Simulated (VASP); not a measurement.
# LaFePO: structure and properties in VASP, part 2 of 6

Aim: relax LaFePO with LDA + U, compute its properties on that cell and hold them against experiment. The start is a computed cell from the Materials Project.

VASP 6.6.1; LDA, DFT+U (Fe d 4 eV), spin-polarised from a ferromagnetic start; plane waves and PAW (La, Fe, P, O).

So far: The structure; Full relaxation (LDA + U).

### Step 2. Full relaxation (LDA + U) (continued)

From OUTCAR (step 2):

```text
ion  position               nearest neighbor table
   1  0.500  0.000  0.135-   7 2.38   8 2.38   8 2.38   7 2.38
   2  0.000  0.500  0.865-   7 2.38   8 2.38   7 2.38   8 2.38
   3  0.000  0.000  0.500-   5 2.53   6 2.53   6 2.53   5 2.53   4 2.88   4 2.88   4 2.88   4 2.88

  LATTYP: Found a simple tetragonal cell.
 ALAT       =     4.0688790000
 C/A-ratio  =     2.2327970431

 Subroutine GETGRP returns: Found 16 space group operations
 (whereof  8 operations were pure point group operations)

The static configuration has the point symmetry D_2d.
 The point group associated with its full space group is D_4h.

 Found     20 irreducible k-points:

   k-points           NKPTS =     20   k-points in BZ     NKDIM =     20   number of bands    NBANDS=     46

   dimension x,y,z NGX =    30 NGY =   30 NGZ =   70
   dimension x,y,z NGXF=    60 NGYF=   60 NGZF=  140

   ENCUT  =  520.0 eV  38.22 Ry    6.18 a.u.   7.57  7.57 16.89*2*pi/ulx,y,z

   NELECT =      60.0000    total number of electrons

 k-points in reciprocal lattice and weights: Automatic mesh
   0.00000000  0.00000000  0.00000000       0.009
   0.16666667  0.00000000  0.00000000       0.037
   0.33333333  0.00000000  0.00000000       0.037
   0.50000000  0.00000000  0.00000000       0.019
   0.16666667  0.16666667  0.00000000       0.037
   0.33333333  0.16666667  0.00000000       0.074
   0.50000000  0.16666667  0.00000000       0.037
   0.33333333  0.33333333  0.00000000       0.037
   0.50000000  0.33333333  0.00000000       0.037
[...]
0.50000000  0.33333333  0.33333333       0.074
   0.50000000  0.50000000  0.33333333       0.019

atom =   3  type =  2  l = 2

 onsite density matrix

spin component  1

  0.9490  0.0000 -0.0000 -0.0000  0.0000
  0.0000  0.9356 -0.0000 -0.0000  0.0000
 -0.0000 -0.0000  0.9511 -0.0000  0.0000
 -0.0000 -0.0000 -0.0000  0.9356  0.0000
  0.0000  0.0000  0.0000  0.0000  0.9430

spin component  2

  0.6407 -0.0000 -0.0000 -0.0000 -0.0000
 -0.0000  0.2728 -0.0000 -0.0000  0.0000
 -0.0000 -0.0000  0.1540  0.0000 -0.0000
 -0.0000 -0.0000  0.0000  0.2728 -0.0000
 -0.0000  0.0000 -0.0000 -0.0000  0.1375

 occupancies and eigenvectors

  o =  0.1375  v =  0.0000  0.0000  0.0000  0.0000  0.0000  0.0000 -0.0000 -0.0000 -0.0000 -1.0000      0.0000  0.0000  0.0000  0.0000  0.0000  0.0000  0.0000  0.0000  0.0000  0.0000
  o =  0.1540  v =  0.0000  0.0000  0.0000  0.0000  0.0000  0.0000 -0.0000 -1.0000 -0.0000  0.0000      0.0000  0.0000  0.0000  0.0000  0.0000  0.0000  0.0000  0.0000  0.0000  0.0000
  o =  0.2728  v =  0.0000  0.0000  0.0000  0.0000  0.0000  0.0000  0.9450  0.0000 -0.3270 -0.0000      0.0000  0.0000  0.0000  0.0000  0.0000  0.0000  0.0000  0.0000  0.0000  0.0000
  o =  0.2728  v =  0.0000  0.0000  0.0000  0.0000  0.0000  0.0000  0.3270 -0.0000  0.9450 -0.0000      0.0000  0.0000  0.0000  0.0000  0.0000  0.0000  0.0000  0.0000  0.0000  0.0000
  o =  0.6407  v =  0.0000  0.0000  0.0000  0.0000  0.0000  1.0000  0.0000  0.0000  0.0000  0.0000      0.0000  0.0000  0.0000  0.0000  0.0000  0.0000  0.0000  0.0000  0.0000  0.0000
  o =  0.9356  v =  0.0000 -0.5885 -0.0000 -0.8085 -0.0000  0.0000  0.0000  0.0000  0.0000  0.0000      0.0000  0.0000  0.0000  0.0000  0.0000  0.0000  0.0000  0.0000  0.0000  0.0000
  o =  0.9356  v =  0.0000  0.8085  0.0000 -0.5885  0.0000  0.0000  0.0000  0.0000  0.0000  0.0000      0.0000  0.0000  0.0000  0.0000  0.0000  0.0000  0.0000  0.0000  0.0000  0.0000
  o =  0.9430  v =  0.0000 -0.0000 -0.0000  0.0000  1.0000  0.0000  0.0000  0.0000  0.0000  0.0000      0.0000  0.0000  0.0000  0.0000  0.0000  0.0000  0.0000  0.0000  0.0000  0.0000
  o =  0.9490  v =  1.0000  0.0000  0.0000  0.0000  0.0000  0.0000  0.0000  0.0000  0.0000  0.0000      0.0000  0.0000  0.0000  0.0000  0.0000  0.0000  0.0000  0.0000  0.0000  0.0000
  o =  0.9511  v =  0.0000  0.0000 -1.0000 -0.0000 -0.0000  0.0000  0.0000  0.0000  0.0000  0.0000      0.0000  0.0000  0.0000  0.0000  0.0000  0.0000  0.0000  0.0000  0.0000  0.0000

atom =   4  type =  2  l = 2

 onsite density matrix

spin component  1

  0.9490  0.0000 -0.0000  0.0000 -0.0000
  0.0000  0.9356  0.0000 -0.0000 -0.0000
 -0.0000  0.0000  0.9511  0.0000 -0.0000
  0.0000 -0.0000  0.0000  0.9356 -0.0000
 -0.0000 -0.0000 -0.0000 -0.0000  0.9430

spin component  2

  0.6407 -0.0000 -0.0000  0.0000  0.0000
 -0.0000  0.2728 -0.0000 -0.0000 -0.0000
 -0.0000 -0.0000  0.1540  0.0000  0.0000
  0.0000 -0.0000  0.0000  0.2728 -0.0000
  0.0000 -0.0000  0.0000 -0.0000  0.1375

 occupancies and eigenvectors

  o =  0.1375  v =  0.0000  0.0000  0.0000  0.0000  0.0000  0.0000  0.0000 -0.0000  0.0000  1.0000      0.0000  0.0000  0.0000  0.0000  0.0000  0.0000  0.0000  0.0000  0.0000  0.0000
  o =  0.1540  v =  0.0000  0.0000  0.0000  0.0000  0.0000  0.0000 -0.0000  1.0000  0.0000  0.0000      0.0000  0.0000  0.0000  0.0000  0.0000  0.0000  0.0000  0.0000  0.0000  0.0000
  o =  0.2728  v =  0.0000  0.0000  0.0000  0.0000  0.0000  0.0000  0.9864 -0.0000  0.1641 -0.0000      0.0000  0.0000  0.0000  0.0000  0.0000  0.0000  0.0000  0.0000  0.0000  0.0000
  o =  0.2728  v =  0.0000  0.0000  0.0000  0.0000  0.0000  0.0000  0.1641 -0.0000 -0.9864 -0.0000      0.0000  0.0000  0.0000  0.0000  0.0000  0.0000  0.0000  0.0000  0.0000  0.0000
  o =  0.6407  v =  0.0000  0.0000  0.0000  0.0000  0.0000  1.0000  0.0000  0.0000  0.0000  0.0000      0.0000  0.0000  0.0000  0.0000  0.0000  0.0000  0.0000  0.0000  0.0000  0.0000
  o =  0.9356  v =  0.0000 -0.0037  0.0000 -1.0000  0.0000  0.0000  0.0000  0.0000  0.0000  0.0000      0.0000  0.0000  0.0000  0.0000  0.0000  0.0000  0.0000  0.0000  0.0000  0.0000
  o =  0.9356  v =  0.0000 -1.0000 -0.0000  0.0037  0.0000  0.0000  0.0000  0.0000  0.0000  0.0000      0.0000  0.0000  0.0000  0.0000  0.0000  0.0000  0.0000  0.0000  0.0000  0.0000
  o =  0.9430  v =  0.0000 -0.0000 -0.0000 -0.0000 -1.0000  0.0000  0.0000  0.0000  0.0000  0.0000      0.0000  0.0000  0.0000  0.0000  0.0000  0.0000  0.0000  0.0000  0.0000  0.0000
  o =  0.9490  v =  1.0000  0.0000  0.0000  0.0000  0.0000  0.0000  0.0000  0.0000  0.0000  0.0000      0.0000  0.0000  0.0000  0.0000  0.0000  0.0000  0.0000  0.0000  0.0000  0.0000
  o =  0.9511  v =  0.0000  0.0000 -1.0000 -0.0000  0.0000  0.0000  0.0000  0.0000  0.0000  0.0000      0.0000  0.0000  0.0000  0.0000  0.0000  0.0000  0.0000  0.0000  0.0000  0.0000

 average (electrostatic) potential at core
       1 -95.2033       2 -95.2033       3 -43.2191       4 -43.2191       5 -81.7173
       6 -81.7173       7 -68.5875       8 -68.5875

 E-fermi :   7.2589

 spin component 1
 k-point     1 :       0.0000    0.0000    0.0000
  band No.  band energies     occupation
    ...
     27       4.3037      1.00000
     28       4.5736      1.00000
     29       4.5736      1.00000
     30       5.6056      1.00000
     31       5.6056      1.00000
     32       7.4578      0.00000
     33       8.1007      0.00000
     34       8.1007      0.00000
     35       8.9070      0.00000
     36       9.5148      0.00000
    ...

 k-point     2 :       0.1667    0.0000    0.0000
  band No.  band energies     occupation
    ...
     28       4.3509      1.00000
     29       4.5797      1.00000
     30       4.9689      1.00000
     31       5.9614      1.00000
     32       7.0726      1.00000
     33       7.3265      0.02805
     34       7.9853      0.00000
     35       9.3027      0.00000
     36       9.9122      0.00000
     37      10.1841      0.00000
    ...

 k-point     3 :       0.3333    0.0000    0.0000
  band No.  band energies     occupation
    ...
     29       4.0147      1.00000
     30       4.7844      1.00000
     31       6.4794      1.00000
     32       6.5472      1.00000
     33       6.8953      1.00000
     34       7.6287      0.00000
     35       9.6328      0.00000
     36      10.0579      0.00000
     37      10.2656      0.00000
     38      10.3386      0.00000
    ...

 k-point     4 :       0.5000    0.0000    0.0000
  band No.  band energies     occupation
    ...
     30       4.4348      1.00000
     31       6.6147      1.00000
     32       6.6147      1.00000
     33       7.1106      0.99999
     34       7.1106      0.99999
     35       9.8936      0.00000
     36       9.8936      0.00000
     37      10.1081      0.00000
     38      10.1081      0.00000
     39      10.6508      0.00000
    ...

 k-point     5 :       0.1667    0.1667    0.0000
  band No.  band energies     occupation
    ...
     30       4.8130      1.00000
     31       5.3449      1.00000
     32       6.8850      1.00000
     33       7.1121      0.99998
     34       7.2429      0.67503
     35       9.8701      0.00000
     36      10.0121      0.00000
     37      10.4048      0.00000
     38      10.4660      0.00000
     39      10.5748      0.00000
    ...

 k-point     6 :       0.3333    0.1667    0.0000
  band No.  band energies     occupation
    ...
     30       4.9193      1.00000
     31       5.8318      1.00000
     32       6.2488      1.00000
     33       6.6783      1.00000
     34       6.9274      1.00000
     35       9.8352      0.00000
     36      10.1879      0.00000
     37      10.3912      0.00000
     38      10.4779      0.00000
     39      10.5292      0.00000
    ...

  Total       -0.0455938     -0.0455938     -0.0399644      0.0000000     -0.0000000      0.0000000
  in kB       -0.5461173     -0.5461173     -0.4786900      0.0000000     -0.0000000      0.0000000
  external PRESSURE =      -0.5236415 kB  Pullay stress =       0.0000000 kB

  energy-cutoff  :      520.00
  volume of cell :      133.76
      direct lattice vectors                 reciprocal lattice vectors
     3.903813865  0.000000000  0.000000000     0.256159754  0.000000000  0.000000000
    -0.000000000  3.903813865  0.000000000     0.000000000  0.256159754  0.000000000
     0.000000000 -0.000000000  8.777115339     0.000000000 -0.000000000  0.113932649

 POSITION                                       TOTAL-FORCE (eV/Angst)
 -----------------------------------------------------------------------------------
      1.95191     -0.00000      1.25473         0.000000     -0.000000      0.007637
     -0.00000      1.95191      7.52239         0.000000      0.000000     -0.007637
      0.00000     -0.00000      4.38856        -0.000000      0.000000     -0.000000
      1.95191      1.95191      4.38856         0.000000     -0.000000     -0.000000
      1.95191     -0.00000      5.77016         0.000000      0.000000     -0.009429
     -0.00000      1.95191      3.00696         0.000000     -0.000000      0.009429
      0.00000      0.00000      0.00000         0.000000      0.000000     -0.000000
      1.95191      1.95191      0.00000         0.000000     -0.000000     -0.000000
 -----------------------------------------------------------------------------------
    total drift:                                0.000000      0.000000     -0.000000

  FREE ENERGIE OF THE ION-ELECTRON SYSTEM (eV)
  ---------------------------------------------------
  free  energy   TOTEN  =       -61.7275936082 eV

  energy  without entropy=      -61.7210325104  energy(sigma->0) =      -61.72431306

 reached required accuracy - stopping structural energy minimisation

 total charge
# of ion       s       p       d       f       tot
--------------------------------------------------
    1        2.042   5.670   0.732   0.276   8.720
    2        2.042   5.670   0.732   0.276   8.720
    3        0.410   0.496   6.168   0.000   7.073
    4        0.410   0.496   6.168   0.000   7.073
    5        1.027   1.516   0.000   0.000   2.543
    6        1.027   1.516   0.000   0.000   2.543
    7        1.562   3.472   0.000   0.000   5.034
    8        1.562   3.472   0.000   0.000   5.034
--------------------------------------------------
tot         10.081  22.309  13.799   0.552  46.742

 magnetization (x)
# of ion       s       p       d       f       tot
--------------------------------------------------
    1        0.001   0.000   0.009   0.015   0.025
    2        0.001   0.000   0.009   0.015   0.025
    3        0.026   0.049   3.234   0.000   3.308
    4        0.026   0.049   3.234   0.000   3.308
    5        0.007   0.043   0.000   0.000   0.049
    6        0.007   0.043   0.000   0.000   0.049
    7        0.001   0.008   0.000   0.000   0.009
    8        0.001   0.008   0.000   0.000   0.009
--------------------------------------------------
tot          0.068   0.200   6.486   0.030   6.784

[... 6 further parts left out ...]
```

CONTCAR:

```
LaFePO
   1.00000000000000
     3.9038138646301457    0.0000000000000000    0.0000000000000000
    -0.0000000000000000    3.9038138646301457    0.0000000000000000
     0.0000000000000000   -0.0000000000000000    8.7771153386014866
  La              Fe              P               O
     2     2     2     2
Direct
     0.5000000000000000    0.0000000000000000    0.1429542189706079
     0.0000000000000000    0.5000000000000000    0.8570457810293922
     0.0000000000000000    0.0000000000000000    0.5000000000000000
     0.5000000000000000    0.5000000000000000    0.5000000000000000
     0.5000000000000000    0.0000000000000000    0.6574091760199169
     0.0000000000000000    0.5000000000000000    0.3425908239800832
     0.0000000000000000    0.0000000000000000    0.0000000000000000
     0.5000000000000000    0.5000000000000000    0.0000000000000000
```

The magnetic state follows from one typed start and may not be the lowest. The k-mesh is coarse for a metal. After so large a change of volume the plane waves of the start cell no longer fit, so the final stress carries a basis-set error. The run keeps the 16 symmetry operations of its start, so it cannot find a distortion of lower symmetry.

Relaxation path:

| step | energy less that of the first step (eV) | largest force (eV/Å) | pressure (GPa) | volume (Å³) |
| --- | --- | --- | --- | --- |
| 1 | 0.0000 | 0.7952 | -9.05 | 150.41 |
| 2 | -0.1982 | 2.7387 | 8.41 | 128.45 |
| 3 | -0.4362 | 1.2643 | -0.34 | 137.16 |
| 4 | -0.5433 | 0.4095 | 0.01 | 134.54 |
| 5 | -0.5572 | 0.1933 | 0.19 | 133.20 |
| 6 | -0.5572 | 0.1971 | 0.19 | 133.27 |
| 7 | -0.5607 | 0.1150 | -0.06 | 133.64 |
| 8 | -0.5619 | 0.0380 | -0.26 | 133.98 |
| 9 | -0.5618 | 0.0794 | 0.28 | 133.44 |
| 10 | -0.5622 | 0.0272 | -0.05 | 133.72 |
| 11 | -0.5622 | 0.0316 | 0.03 | 133.69 |
| 12 | -0.5622 | 0.0282 | 0.07 | 133.70 |
| 13 | -0.5622 | 0.0251 | 0.04 | 133.72 |
| 14 | -0.5622 | 0.0102 | -0.11 | 133.80 |
| 15 | -0.5622 | 0.0094 | -0.05 | 133.76 |

| conventional cell, symmetrised | before | after | change |
| --- | --- | --- | --- |
| a (Å) | 4.069 | 3.904 | -4.1 % |
| b (Å) | 4.069 | 3.904 | -4.1 % |
| c (Å) | 9.085 | 8.777 | -3.4 % |
| volume (Å³/atom) | 18.80 | 16.72 | -11.1 % |

The atoms that moved most (Å, as changes of fractional coordinates times the final cell):

| atom | dx | dy | dz | length |
| --- | --- | --- | --- | --- |
| P6 | 0.000 | 0.000 | 0.073 | 0.073 |
| P5 | 0.000 | 0.000 | -0.073 | 0.073 |
| La1 | 0.000 | 0.000 | 0.068 | 0.068 |
| La2 | 0.000 | 0.000 | -0.068 | 0.068 |

The relaxed structure:

```xyz
8
Lattice="3.9038 0.0000 0.0000 0.0000 3.9038 0.0000 0.0000 0.0000 8.7771" Properties=species:S:1:pos:R:3 pbc="T T T"
La    1.9519    0.0000    1.2547
La    0.0000    1.9519    7.5224
Fe    0.0000    0.0000    4.3886
Fe    1.9519    1.9519    4.3886
P     1.9519    0.0000    5.7702
P     0.0000    1.9519    3.0070
O     0.0000    0.0000    0.0000
O     1.9519    1.9519    0.0000
```

This step gave:

```yaml
electrons: 60
bands: 46
irreducible_k_points: 20
symmetry_operations: 16
free_energy_toten: -61.7276 eV
energy_at_zero_smearing: -61.7243 eV
fermi_energy: 7.259 eV
pressure: -0.05236 GPa
moment_of_the_cell_from_the_last_line_of_the_log: 7.061 μB
metallic: yes
scf_cycles_over_all_ionic_steps: 162
```

Spin moment in the PAW sphere by atom:

| atom | spin moment in the PAW sphere (μB) |
| --- | --- |
| La1 | 0.03 |
| La2 | 0.03 |
| Fe3 | 3.31 |
| Fe4 | 3.31 |
| P5 | 0.05 |
| P6 | 0.05 |
| O7 | 0.01 |
| O8 | 0.01 |

It ends with a largest force of 0.009 eV/Å and a pressure of -0.05 GPa.

Wall times in the study that this comes from, which may hold more runs than are used here (VASP, LDA+U, spin-polarised, LaFePO, 8 atoms, cutoff 520 eV), all on 4 MPI ranks of Intel Xeon Platinum 8488C (Sapphire Rapids), shared host:

| run | k-mesh | runs | wall time |
| --- | --- | --- | --- |
| cell relaxation | 6×6×3 | 2 | 4.9 to 12 min each |
| SCF | 6×6×3 | 1 | 3.1 min |
| SCF and bands | 6×6×3 | 1 | 7.6 min |
| SCF and DOS | 9×9×4 | 1 | 5.5 min |

[end of part 2 of 6]

[Lines on the potential files, build, host, timing and source positions are cut from VASP's logs without a mark.]

[Logs are printed without paths, hosts, clocks, repeated set-up lines and the standing remarks that a program may print on its own settings, such as how far it seeks lower states.]

[Hosts, paths, dates, database ids (printed as entryN), source tags and the programs' standing remarks are cut or masked in the printed files.]

[A measured line is paired with the nearest computed mode of its activity, which favours agreement.]

[In band tables of VASP the shares of atoms and orbitals are scaled to a sum of 1 inside the atoms' spheres.]
